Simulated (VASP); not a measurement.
## MnO2 (Pyrolusite) with r2SCAN + rVV10: from relaxation to properties

Aim: relax MnO2 (Pyrolusite), then compute properties on the relaxed cell. The steps: magnetic order: ferromagnetic, magnetic order: antiferromagnetic within the cell, magnetic order: antiferromagnetic, q = (0, 0, 1/2), magnetic order: antiferromagnetic, q = (1/2, 1/2, 1/2), magnetic order: antiferromagnetic, q = (1/2, 1/2, 0), the orders side by side, full relaxation (r2SCAN + rVV10), second relaxation, density, ELF and potential (r2SCAN + rVV10), band structure (r2SCAN + rVV10), density of states (r2SCAN + rVV10), volume scan with r2SCAN + rVV10, fit for r2SCAN + rVV10 and vibrations at Γ (r2SCAN + rVV10). The start is a cell from a database of measured crystal structures.

Calculated with VASP 6.6.1; r2SCAN with rVV10, spin-polarised from a ferromagnetic start; plane waves and PAW (Mn_pv, O), in the first sound run; inputs show where later runs differ.

The experiments to compare with:

For MnO2, rutile (bulk crystal), “Local electronic structure of dilute hydrogen in beta-MnO2” (2024, arxiv:2401.02109) quotes earlier work: moment of Mn (ordered Mn moment in helical phase) 2.34 μB [Earlier experimental value quoted in discussion; measurement temperature and sample not …].

Most raw output is cut from this account.

## (1) Set-up

The structure is tetragonal, space group P4_2/mnm (No. 136). The conventional cell has a = 4.398 Å, b = 4.398 Å, c = 2.873 Å, α = 90.00°, β = 90.00°, γ = 90.00°. Nearest to Mn lie 6 O at 1.88 to 1.90 Å. Nearest to O lie 3 Mn at 1.88 to 1.90 Å. Farther neighbours and most contacts between anions are not listed.

Coordinates:

```
Mn O
1.0
     4.39830    0.00000    0.00000
     0.00000    4.39830    0.00000
     0.00000    0.00000    2.87300
Mn O
2 4
Direct
  0.00000 0.00000 0.00000
  0.50000 0.50000 0.50000
  0.30515 0.30515 0.00000
  0.19485 0.80515 0.50000
  0.69485 0.69485 0.00000
  0.80515 0.19485 0.50000
```

## (2) Magnetic order: ferromagnetic

The properties of a magnet depend on its order, so a few collinear patterns are compared first on the cell as listed, beginning with all moments parallel. r2SCAN adds the kinetic-energy density, costs more than a GGA and is run with LASPH. LUSE_VDW switches on a nonlocal correlation term for dispersion.

INCAR

```
SYSTEM = MnO2
PREC = Accurate
ENCUT = 520
EDIFF = 1E-06
NELM = 100
ISMEAR = 0
SIGMA = 0.05
LREAL = .FALSE.
ALGO = Normal
METAGGA = R2SCAN
LUSE_VDW = .TRUE.
IVDW_NL = 2
BPARAM = 11.95
CPARAM = 0.0093
LASPH = .TRUE.
NBANDS = 39
ISPIN = 2
MAGMOM = 4 4 0 0 0 0
LMAXMIX = 4
LORBIT = 11
LWAVE = .FALSE.
LCHARG = .FALSE.
KPAR = 8
ISIF = 2
```

POSCAR

```
MnO2
1.0
    4.3983000000      0.0000000000      0.0000000000
    0.0000000000      4.3983000000      0.0000000000
    0.0000000000      0.0000000000      2.8730000000
Mn O
2 4
Direct
    0.0000000000      0.0000000000      0.0000000000
    0.5000000000      0.5000000000      0.5000000000
    0.3051500000      0.3051500000      0.0000000000
    0.1948500000      0.8051500000      0.5000000000
    0.6948500000      0.6948500000      0.0000000000
    0.8051500000      0.1948500000      0.5000000000
```

KPOINTS

```
Automatic mesh
0
Gamma
5 5 8
0 0 0
```

The projector-augmented-wave data sets are Mn_pv and O (PBE family, release 64).

Launch:

```
$ mpirun -np 8 vasp_std
```

It took 88 s on 8 MPI ranks of Intel Xeon Platinum 8488C (Sapphire Rapids), shared host; peak memory 3.2 GiB; 10 min of CPU time.

The gap is read on the k-mesh alone, so it is an upper bound where the band edges lie off the mesh. Direct gaps are counted within one spin. The valence top and the conduction bottom belong to opposite spins. The PAW data sets were made with PBE, which is usual practice but a small mismatch for other functionals.

A gap read on the k-mesh alone can miss the band edges.

This step gave:

```yaml
scf_cycles: 18
electrons: 50
bands: 39
irreducible_k_points: 30
symmetry_operations: 16
free_energy_toten: -64.1156 eV
fermi_energy: 4.880 eV
pressure: -1.716 GPa
moment_of_the_cell_from_the_last_line_of_the_log: 6.000 μB
metallic: no
valence_top_at_k: 0, 0, 0
conduction_bottom_at_k: 0, 0, 0
least_direct_gap_on_the_k_mesh_within_one_spin: 0.6204 eV
gap_on_the_k_mesh: 0.1267 eV
```

Spin moment in the PAW sphere by atom:

```tsv
atom	spin moment in the PAW sphere (μB)
Mn1	2.81
Mn2	2.81
O3	0.05
O4	0.05
O5	0.05
O6	0.05
```

The run ends ferromagnetic with a largest moment of 2.81 μB, and the mesh shows a gap of 0.13 eV.

## (3) Magnetic order: antiferromagnetic within the cell

This step: r2SCAN with rVV10, spin-polarised from an antiferromagnetic start; plane waves and PAW (Mn_pv, O) (VASP 6.6.1).

Next, a pattern with opposite moments.

INCAR: that of step 2 with these lines changed.

```diff
@@ -15,5 +15,5 @@
 LASPH = .TRUE.
-NBANDS = 39
+NBANDS = 34
 ISPIN = 2
-MAGMOM = 4 4 0 0 0 0
+MAGMOM = 4 -4 0 0 0 0
 LMAXMIX = 4
```

POSCAR is that of step 2.

KPOINTS is that of step 2.

Launch:

```
$ mpirun -np 8 vasp_std
```

Wall time 75 s (8 MPI ranks); peak memory 3.2 GiB.

At this level the cell is under a tension of 3.5 GPa, so at these settings it is away from equilibrium.

This step gave:

- bands: 34
- free energy (TOTEN): -64.2212 eV
- Fermi energy: 4.972 eV
- pressure: -3.458 GPa
- valence top at k: 0.4, 0.4, 0
- least direct gap on the k-mesh, within one spin: 0.5313 eV
- gap on the k-mesh: 0.3762 eV

Spin moment in the PAW sphere by atom:

```tsv
atom	spin moment in the PAW sphere (μB)
Mn1	2.71
Mn2	-2.71
O3	-0.04
O4	0.04
O5	-0.04
O6	0.04
```

The energy lies -17.6 meV an atom from the first pattern. The run ends antiferromagnetic with a largest moment of 2.71 μB, and the mesh shows a gap of 0.38 eV.

## (4) Magnetic order: antiferromagnetic, q = (0, 0, 1/2)

System of this step: MnO2 (Pyrolusite). Symmetry: P4_2/mnm, No. 136, tetragonal system. Conventional cell: a = 4.398 Å, b = 4.398 Å, c = 2.873 Å, α = 90.00°, β = 90.00°, γ = 90.00°. Nearest to Mn lie 6 O at 1.88 to 1.90 Å. O has 3 Mn at 1.88 to 1.90 Å nearest. Farther neighbours and most contacts between anions are not listed.

Next, a pattern with opposite moments, which needs a doubled cell; q is given in the reciprocal vectors of the primitive cell.

INCAR: that of step 3 with these lines changed.

```diff
@@ -15,5 +15,5 @@
 LASPH = .TRUE.
-NBANDS = 34
+NBANDS = 68
 ISPIN = 2
-MAGMOM = 4 -4 0 0 0 0
+MAGMOM = 4 -4 4 -4 0 0 0 0 0 0 0 0
 LMAXMIX = 4
```

POSCAR

```
MnO2
1.0
    4.3983000000      0.0000000000      0.0000000000
    0.0000000000      4.3983000000      0.0000000000
    0.0000000000      0.0000000000      5.7460000000
Mn O
4 8
Direct
    0.0000000000      0.0000000000      0.0000000000
    0.0000000000      0.0000000000      0.5000000000
    0.5000000000      0.5000000000      0.2500000000
    0.5000000000      0.5000000000      0.7500000000
    0.3051500000      0.3051500000      0.0000000000
    0.3051500000      0.3051500000      0.5000000000
    0.1948500000      0.8051500000      0.2500000000
    0.1948500000      0.8051500000      0.7500000000
    0.6948500000      0.6948500000      0.0000000000
    0.6948500000      0.6948500000      0.5000000000
    0.8051500000      0.1948500000      0.2500000000
    0.8051500000      0.1948500000      0.7500000000
```

KPOINTS

```
Automatic mesh
0
Gamma
5 5 4
0 0 0
```

Launch:

```
$ mpirun -np 8 vasp_std
```

It took 3.4 min on 8 MPI ranks; peak memory 5.2 GiB; 27 min of CPU time.

At this level the cell is under a tension of 3.4 GPa, so at these settings it is away from equilibrium.

Numbers from this step:

* SCF cycles: 21
* electrons: 100
* bands: 68
* irreducible k-points: 18
* symmetry operations: 8
* free energy (TOTEN): -128.4172 eV
* Fermi energy: 4.960 eV
* pressure: -3.416 GPa
* valence top at k: 0, 0, 0
* least direct gap at k: 0, 0, 0
* gap on the k-mesh: 1.038 eV
* least direct gap on the k-mesh: 1.038 eV

Spin moment in the PAW sphere by atom:

```tsv
atom	spin moment in the PAW sphere (μB)
Mn1	2.70
Mn2	-2.70
Mn3	2.70
Mn4	-2.70
O5	0.00
O6	0.00
O7	0.00
O8	0.00
O9	0.00
O10	0.00
O11	0.00
O12	0.00
```

Force by atom:

```tsv
atom	x (eV/Å)	y (eV/Å)	z (eV/Å)	size
Mn1	0.0000	0.0000	-0.0778	0.0778
Mn2	0.0000	0.0000	-0.0778	0.0778
Mn3	0.0000	0.0000	0.0778	0.0778
Mn4	0.0000	0.0000	0.0778	0.0778
O5	0.0328	0.0328	-0.0581	0.0743
O6	0.0328	0.0328	-0.0581	0.0743
O7	-0.0328	0.0328	0.0581	0.0743
O8	-0.0328	0.0328	0.0581	0.0743
O9	-0.0328	-0.0328	-0.0581	0.0743
O10	-0.0328	-0.0328	-0.0581	0.0743
O11	0.0328	-0.0328	0.0581	0.0743
O12	0.0328	-0.0328	0.0581	0.0743
```

The energy lies -15.5 meV an atom from the first pattern. The run ends antiferromagnetic with a largest moment of 2.70 μB, and the mesh shows a gap of 1.04 eV.

## (5) Magnetic order: antiferromagnetic, q = (1/2, 1/2, 1/2)

INCAR is that of step 4.

POSCAR

```
MnO2
1.0
   -4.3983000000      0.0000000000     -2.8730000000
    0.0000000000     -4.3983000000      2.8730000000
   -4.3983000000      0.0000000000      2.8730000000
Mn O
4 8
Direct
    0.0000000000      0.0000000000      0.0000000000
    0.5000000000      0.0000000000      0.5000000000
    0.2500000000      0.5000000000      0.2500000000
    0.7500000000      0.5000000000      0.7500000000
    0.6948500000      0.6948500000      0.0000000000
    0.1948500000      0.6948500000      0.5000000000
    0.2500000000      0.1948500000      0.5551500000
    0.7500000000      0.1948500000      0.0551500000
    0.3051500000      0.3051500000      0.0000000000
    0.8051500000      0.3051500000      0.5000000000
    0.2500000000      0.8051500000      0.9448500000
    0.7500000000      0.8051500000      0.4448500000
```

KPOINTS

```
Automatic mesh
0
Gamma
5 5 5
0 0 0
```

Launch:

```
$ mpirun -np 8 vasp_std
```

Wall time 4.1 min (8 MPI ranks); peak memory 5.4 GiB.

This step gave:

```
free energy (TOTEN)            : -128.4049 eV
Fermi energy                   : 4.998 eV
pressure                       : -3.357 GPa
conduction bottom at k         : -0.4, 0.4, 0.4
gap on the k-mesh              : 1.011 eV
least direct gap on the k-mesh : 1.139 eV
```

Force by atom:

```tsv
atom	x (eV/Å)	y (eV/Å)	z (eV/Å)	size
Mn1	0.000	0.000	0.288	0.288
Mn2	0.000	0.000	0.288	0.288
Mn3	0.000	0.000	0.288	0.288
Mn4	0.000	0.000	0.288	0.288
O5	0.032	0.032	-0.144	0.151
O6	0.032	0.032	-0.144	0.151
O7	-0.032	0.032	-0.144	0.151
O8	-0.032	0.032	-0.144	0.151
O9	-0.032	-0.032	-0.144	0.151
O10	-0.032	-0.032	-0.144	0.151
O11	0.032	-0.032	-0.144	0.151
O12	0.032	-0.032	-0.144	0.151
```

The energy lies -14.5 meV an atom from the first pattern. The run ends antiferromagnetic with a largest moment of 2.71 μB, and the mesh shows a gap of 1.01 eV.

## (6) Magnetic order: antiferromagnetic, q = (1/2, 1/2, 0)

INCAR is that of step 5.

POSCAR

```
MnO2
1.0
    8.7966000000      0.0000000000      0.0000000000
    4.3983000000      4.3983000000      0.0000000000
    0.0000000000      0.0000000000      2.8730000000
Mn O
4 8
Direct
    0.0000000000      0.0000000000      0.0000000000
    0.5000000000      0.0000000000      0.0000000000
    0.0000000000      0.5000000000      0.5000000000
    0.5000000000      0.5000000000      0.5000000000
    0.0000000000      0.3051500000      0.0000000000
    0.5000000000      0.3051500000      0.0000000000
    0.6948500000      0.8051500000      0.5000000000
    0.1948500000      0.8051500000      0.5000000000
    0.0000000000      0.6948500000      0.0000000000
    0.5000000000      0.6948500000      0.0000000000
    0.3051500000      0.1948500000      0.5000000000
    0.8051500000      0.1948500000      0.5000000000
```

KPOINTS

```
Automatic mesh
0
Gamma
5 5 8
0 0 0
```

Launch:

```
$ mpirun -np 8 vasp_std
```

The job ended after 8 min (8 MPI ranks; peak memory 7.7 GiB; 63 min of CPU time).

At this level the cell is under a tension of 2.9 GPa, so at these settings it is away from equilibrium.

This step gave:

- irreducible k-points: 45
- free energy (TOTEN): -128.3726 eV
- Fermi energy: 4.837 eV
- pressure: -2.914 GPa
- conduction bottom at k: 0, 0, 0
- gap on the k-mesh: 0.2507 eV
- least direct gap on the k-mesh: 0.2507 eV

Spin moment in the PAW sphere by atom:

```tsv
atom	spin moment in the PAW sphere (μB)
Mn1	2.77
Mn2	-2.77
Mn3	2.73
Mn4	-2.73
O5	0.06
O6	-0.06
O7	-0.03
O8	0.03
O9	0.06
O10	-0.06
O11	-0.03
O12	0.03
```

Force by atom:

```tsv
atom	x (eV/Å)	y (eV/Å)	z (eV/Å)	size
Mn1	0.000	0.000	0.000	0.000
Mn2	0.000	0.000	0.000	0.000
Mn3	0.000	0.000	0.000	0.000
Mn4	0.000	0.000	0.000	0.000
O5	0.019	0.019	0.000	0.027
O6	0.019	0.019	0.000	0.027
O7	0.085	-0.085	0.000	0.120
O8	0.085	-0.085	0.000	0.120
O9	-0.019	-0.019	0.000	0.027
O10	-0.019	-0.019	0.000	0.027
O11	-0.085	0.085	0.000	0.120
O12	-0.085	0.085	0.000	0.120
```

The energy lies -11.8 meV an atom from the first pattern. The run ends antiferromagnetic with a largest moment of 2.77 μB, and the mesh shows a gap of 0.25 eV.

## (7) The orders side by side

This step: collinear orders at r2SCAN; plane waves and PAW (VASP 6.6.1).

Derived from the runs above.

Patterns, by row:

```tsv
start	atoms	energy less that of the first (meV/atom)	largest site moment (μB)	end state
ferromagnetic	6	0	2.81	ferromagnetic
antiferromagnetic within the cell	6	-17.6	2.71	antiferromagnetic
antiferromagnetic, q = (0, 0, 1/2)	12	-15.5	2.7	antiferromagnetic
antiferromagnetic, q = (1/2, 1/2, 1/2)	12	-14.5	2.71	antiferromagnetic
antiferromagnetic, q = (1/2, 1/2, 0)	12	-11.8	2.77	antiferromagnetic
```

The session goes on in the lowest magnetic state found: antiferromagnetic. The next one lies 2.1 meV an atom higher. Differences this small don't decide the order on unrelaxed cells.

## (8) Full relaxation (r2SCAN + rVV10)

This step: r2SCAN with rVV10, spin-polarised from an antiferromagnetic start; plane waves and PAW (Mn_pv, O) (VASP 6.6.1).

System of this step: MnO2 (Pyrolusite). Symmetry: P4_2/mnm, No. 136, tetragonal system. The conventional cell has a = 4.398 Å, b = 4.398 Å, c = 2.873 Å, α = 90.00°, β = 90.00°, γ = 90.00°. Nearest to Mn lie 6 O at 1.88 to 1.90 Å. O has 3 Mn at 1.88 to 1.90 Å nearest. Farther neighbours and most contacts between anions are not listed.

The start need not lie at this functional's minimum. ISIF = 3 frees volume, shape and positions, and EDIFFG sets the threshold on forces and stress at which the search stops.

INCAR: that of step 6 with these lines changed.

```diff
@@ -15,5 +15,5 @@
 LASPH = .TRUE.
-NBANDS = 68
+NBANDS = 34
 ISPIN = 2
-MAGMOM = 4 -4 4 -4 0 0 0 0 0 0 0 0
+MAGMOM = 2.71 -2.71 -0.04 0.04 -0.04 0.04
 LMAXMIX = 4
@@ -23,2 +23,5 @@
 KPAR = 8
-ISIF = 2
+IBRION = 2
+NSW = 60
+ISIF = 3
+EDIFFG = -0.01
```

POSCAR

```
MnO2
1.0
    4.3983000000      0.0000000000      0.0000000000
    0.0000000000      4.3983000000      0.0000000000
    0.0000000000      0.0000000000      2.8730000000
Mn O
2 4
Direct
    0.0000000000      0.0000000000      0.0000000000
    0.5000000000      0.5000000000      0.5000000000
    0.3051500000      0.3051500000      0.0000000000
    0.1948500000      0.8051500000      0.5000000000
    0.6948500000      0.6948500000      0.0000000000
    0.8051500000      0.1948500000      0.5000000000
```

KPOINTS is that of step 6.

Launch:

```
$ mpirun -np 8 vasp_std
```

Wall time 5 min (8 MPI ranks); peak memory 3.3 GiB.

The magnetic order is the lowest of the few collinear ones that converged above; longer or canted patterns were not tried. The run keeps the 16 symmetry operations of its start, so it cannot find a distortion of lower symmetry.

Relaxation path:

```tsv
step	energy less that of the first step (eV)	largest force (eV/Å)	pressure (GPa)	volume (Å³)
1	0.0000	0.0573	-3.47	55.58
2	0.0027	0.1119	4.36	53.98
3	-0.0083	0.0835	0.05	54.83
4	-0.0083	0.0840	0.12	54.82
5	-0.0087	0.0419	0.00	54.79
6	-0.0088	0.0021	0.05	54.80
```

```tsv
conventional cell, symmetrised	before	after	change
a (Å)	4.398	4.376	-0.5 %
b (Å)	4.398	4.376	-0.5 %
c (Å)	2.873	2.862	-0.4 %
volume (Å³/atom)	9.26	9.13	-1.4 %
```

The relaxed structure:

```xyz
6
Lattice="4.3755 0.0000 0.0000 0.0000 4.3755 0.0000 0.0000 0.0000 2.8621" Properties=species:S:1:pos:R:3 pbc="T T T"
Mn    0.0000    0.0000    0.0000
Mn    2.1878    2.1878    1.4311
O     1.3326    1.3326    0.0000
O     0.8552    3.5203    1.4311
O     3.0430    3.0430    0.0000
O     3.5203    0.8552    1.4311
```

Numbers from this step:

```yaml
electrons: 50
bands: 34
irreducible_k_points: 30
symmetry_operations: 16
free_energy_toten: -64.2300 eV
fermi_energy: 5.176 eV
pressure: 0.04527 GPa
valence_top_at_k: 0.4, 0.4, 0
least_direct_gap_on_the_k_mesh_within_one_spin: 0.5214 eV
scf_cycles_over_all_ionic_steps: 64
gap_on_the_k_mesh: 0.3834 eV
```

Spin moment in the PAW sphere by atom:

```tsv
atom	spin moment in the PAW sphere (μB)
Mn1	2.70
Mn2	-2.70
O3	-0.04
O4	0.04
O5	-0.04
O6	0.04
```

It ends with a largest force of 0.002 eV/Å and a pressure of 0.05 GPa.

## (9) Second relaxation

A relaxation keeps the plane waves of the cell it began with, so it is repeated from the new cell, on a basis made for it.

INCAR is that of step 8.

POSCAR

```
MnO2
1.0
    4.3755429971      0.0000000000      0.0000000000
    0.0000000000      4.3755429971      0.0000000000
    0.0000000000      0.0000000000      2.8621429780
Mn O
2 4
Direct
    0.0000000000      0.0000000000      0.0000000000
    0.5000000000      0.5000000000      0.5000000000
    0.3045473266      0.3045473266      0.0000000000
    0.1954526734      0.8045473266      0.5000000000
    0.6954526734      0.6954526734      0.0000000000
    0.8045473266      0.1954526734      0.5000000000
```

KPOINTS is that of step 8.

Launch:

```
$ mpirun -np 8 vasp_std
```

Elapsed: 75 s, on 8 MPI ranks; peak memory 3.2 GiB; 9.8 min of CPU time.

Little changed from the start: no atom moved by 0.005 Å and no cell edge by 0.1 %.

Numbers from this step:

| Item | Value |
| --- | --- |
| free energy (TOTEN) | -64.2286 eV |
| pressure | 0.03488 GPa |
| SCF cycles over all ionic steps | 19 |

It ends with a largest force of 0.003 eV/Å and a pressure of 0.03 GPa. The volume moved by under 0.01 %: the run met its threshold at the first step.

## (10) Density, ELF and potential (r2SCAN + rVV10)

A single point on the relaxed cell gives a clean self-consistent state, with density, ELF and potential written out.

INCAR: that of step 9 with these lines changed.

```diff
@@ -21,7 +21,5 @@
 LWAVE = .FALSE.
-LCHARG = .FALSE.
-KPAR = 8
-IBRION = 2
-NSW = 60
-ISIF = 3
-EDIFFG = -0.01
+LCHARG = .TRUE.
+ISIF = 2
+LELF = .TRUE.
+LVHAR = .TRUE.
```

POSCAR is that of step 9.

KPOINTS is that of step 9.

Launch:

```
$ mpirun -np 8 vasp_std
```

The job ended after 43 s (8 MPI ranks; peak memory 1.3 GiB).

With spin, VASP writes an ELF for each channel.

This step gave:

- SCF cycles: 16
- bands: 40
- Fermi energy: 5.175 eV
- pressure: -0.04037 GPa
- least direct gap on the k-mesh, within one spin: 0.5216 eV
- gap on the k-mesh: 0.3838 eV

Valence electrons inside each PAW sphere by angular momentum. Sphere charges, by row:

```tsv
atom	s (e)	p (e)	d (e)	tot (e)
Mn1	0.387	6.479	4.846	11.71
Mn2	0.387	6.479	4.846	11.71
O3	1.573	3.501	0	5.074
O4	1.573	3.501	0	5.074
O5	1.573	3.501	0	5.074
O6	1.573	3.501	0	5.074
```

Spin density in the ab plane at fractional z = 0.000, with atoms of Mn and O within 0.2 Å of it.

Ten even steps from '0' (-0.2 e/Å³) to '9' (4.2 e/Å³), each cell a mean:
```
85100000000014
32000000000001
00000000000000
00000000000000
00000000000000
00000000000000
00000000000000
00000000000000
00000000000000
00000000000000
00000000000000
10000000000001
62000000000025
96100000000038
```
Columns run along a (4.4 Å), rows up along b (4.4 Å). Atoms in or near the plane, at fractional coordinates: Mn at (0.00, 0.00), O at (0.30, 0.30), O at (0.70, 0.70).

Electrostatic potential energy in the ab plane at fractional z = 0.000, with atoms of Mn and O within 0.2 Å of it. With pseudopotentials it is smooth inside the atoms' cores, unlike the true potential.

Values in eV, 14 rows by 14 columns, each cell a mean:
```
-52 -45 -27  -6   2   5   6   6   6   4   0 -13 -36 -49
-39 -32 -15  -1   3   5   6   6   4  -1  -3  -7 -24 -36
-15 -10  -2   2   4   5   5   3  -9 -34 -36 -16  -7 -13
  0   1   2   4   4   4   4  -1 -29 -50 -50 -36  -3   0
  4   4   4   4   4   3   2  -2 -30 -52 -50 -34  -1   4
  6   6   5   5   4   2   1  -1 -10 -30 -29  -9   4   6
  6   6   5   4   2   1   0   0  -1  -2  -1   3   6   6
  6   6   3  -8 -19 -13  -3   0   1   2   4   5   6   6
  5   4  -5 -36 -49 -42 -13   1   2   3   4   5   5   5
  2   1 -13 -47 -47 -49 -19   2   4   4   4   4   3   2
 -8  -5  -8 -35 -47 -36  -8   4   5   4   4   2  -1  -6
-31 -24 -11  -8 -13  -5   3   5   5   4   2  -2 -15 -27
-49 -43 -24  -5   1   4   6   6   6   4   1 -10 -32 -45
-54 -49 -31  -8   2   5   6   6   6   4   0 -15 -39 -52
```
Columns run along a (4.4 Å; values clipped at the 3rd and 97th percentile), rows up along b (4.4 Å). Atoms in or near the plane, at fractional coordinates: Mn at (0.00, 0.00), O at (0.30, 0.30), O at (0.70, 0.70).

Valence density in the ab plane at fractional z = 0.000, with atoms of Mn and O within 0.2 Å of it. It is the smooth field of the valence electrons, not physical close to the nuclei.

Ten even steps from '0' (0 e/Å³) to '9' (16 e/Å³), each cell a mean:
```
74100000000025
31000000000002
00000000022100
00000000144200
00000000134200
00000000011000
00000000000000
00001000000000
00023200000000
00134310000000
00023200000000
10001000000001
63000000000014
96100000000037
```
Columns run along a (4.4 Å), rows up along b (4.4 Å). Atoms in or near the plane, at fractional coordinates: Mn at (0.00, 0.00), O at (0.30, 0.30), O at (0.70, 0.70).

In this run the pressure is -0.04 GPa, small enough to go on.

[end of part 1 of 3]

[Lines on the potential files, build, host, timing and source positions are cut from VASP's logs without a mark.]

[Logs are printed without paths, hosts, clocks, repeated set-up lines and the standing remarks that a program may print on its own settings, such as how far it seeks lower states.]

[Hosts, paths, dates, database ids (printed as entryN), source tags and the programs' standing remarks are cut or masked in the printed files.]

[A measured line is paired with the nearest computed mode of its activity, which favours agreement.]

[In band tables of VASP the shares of atoms and orbitals are scaled to a sum of 1 inside the atoms' spheres.]
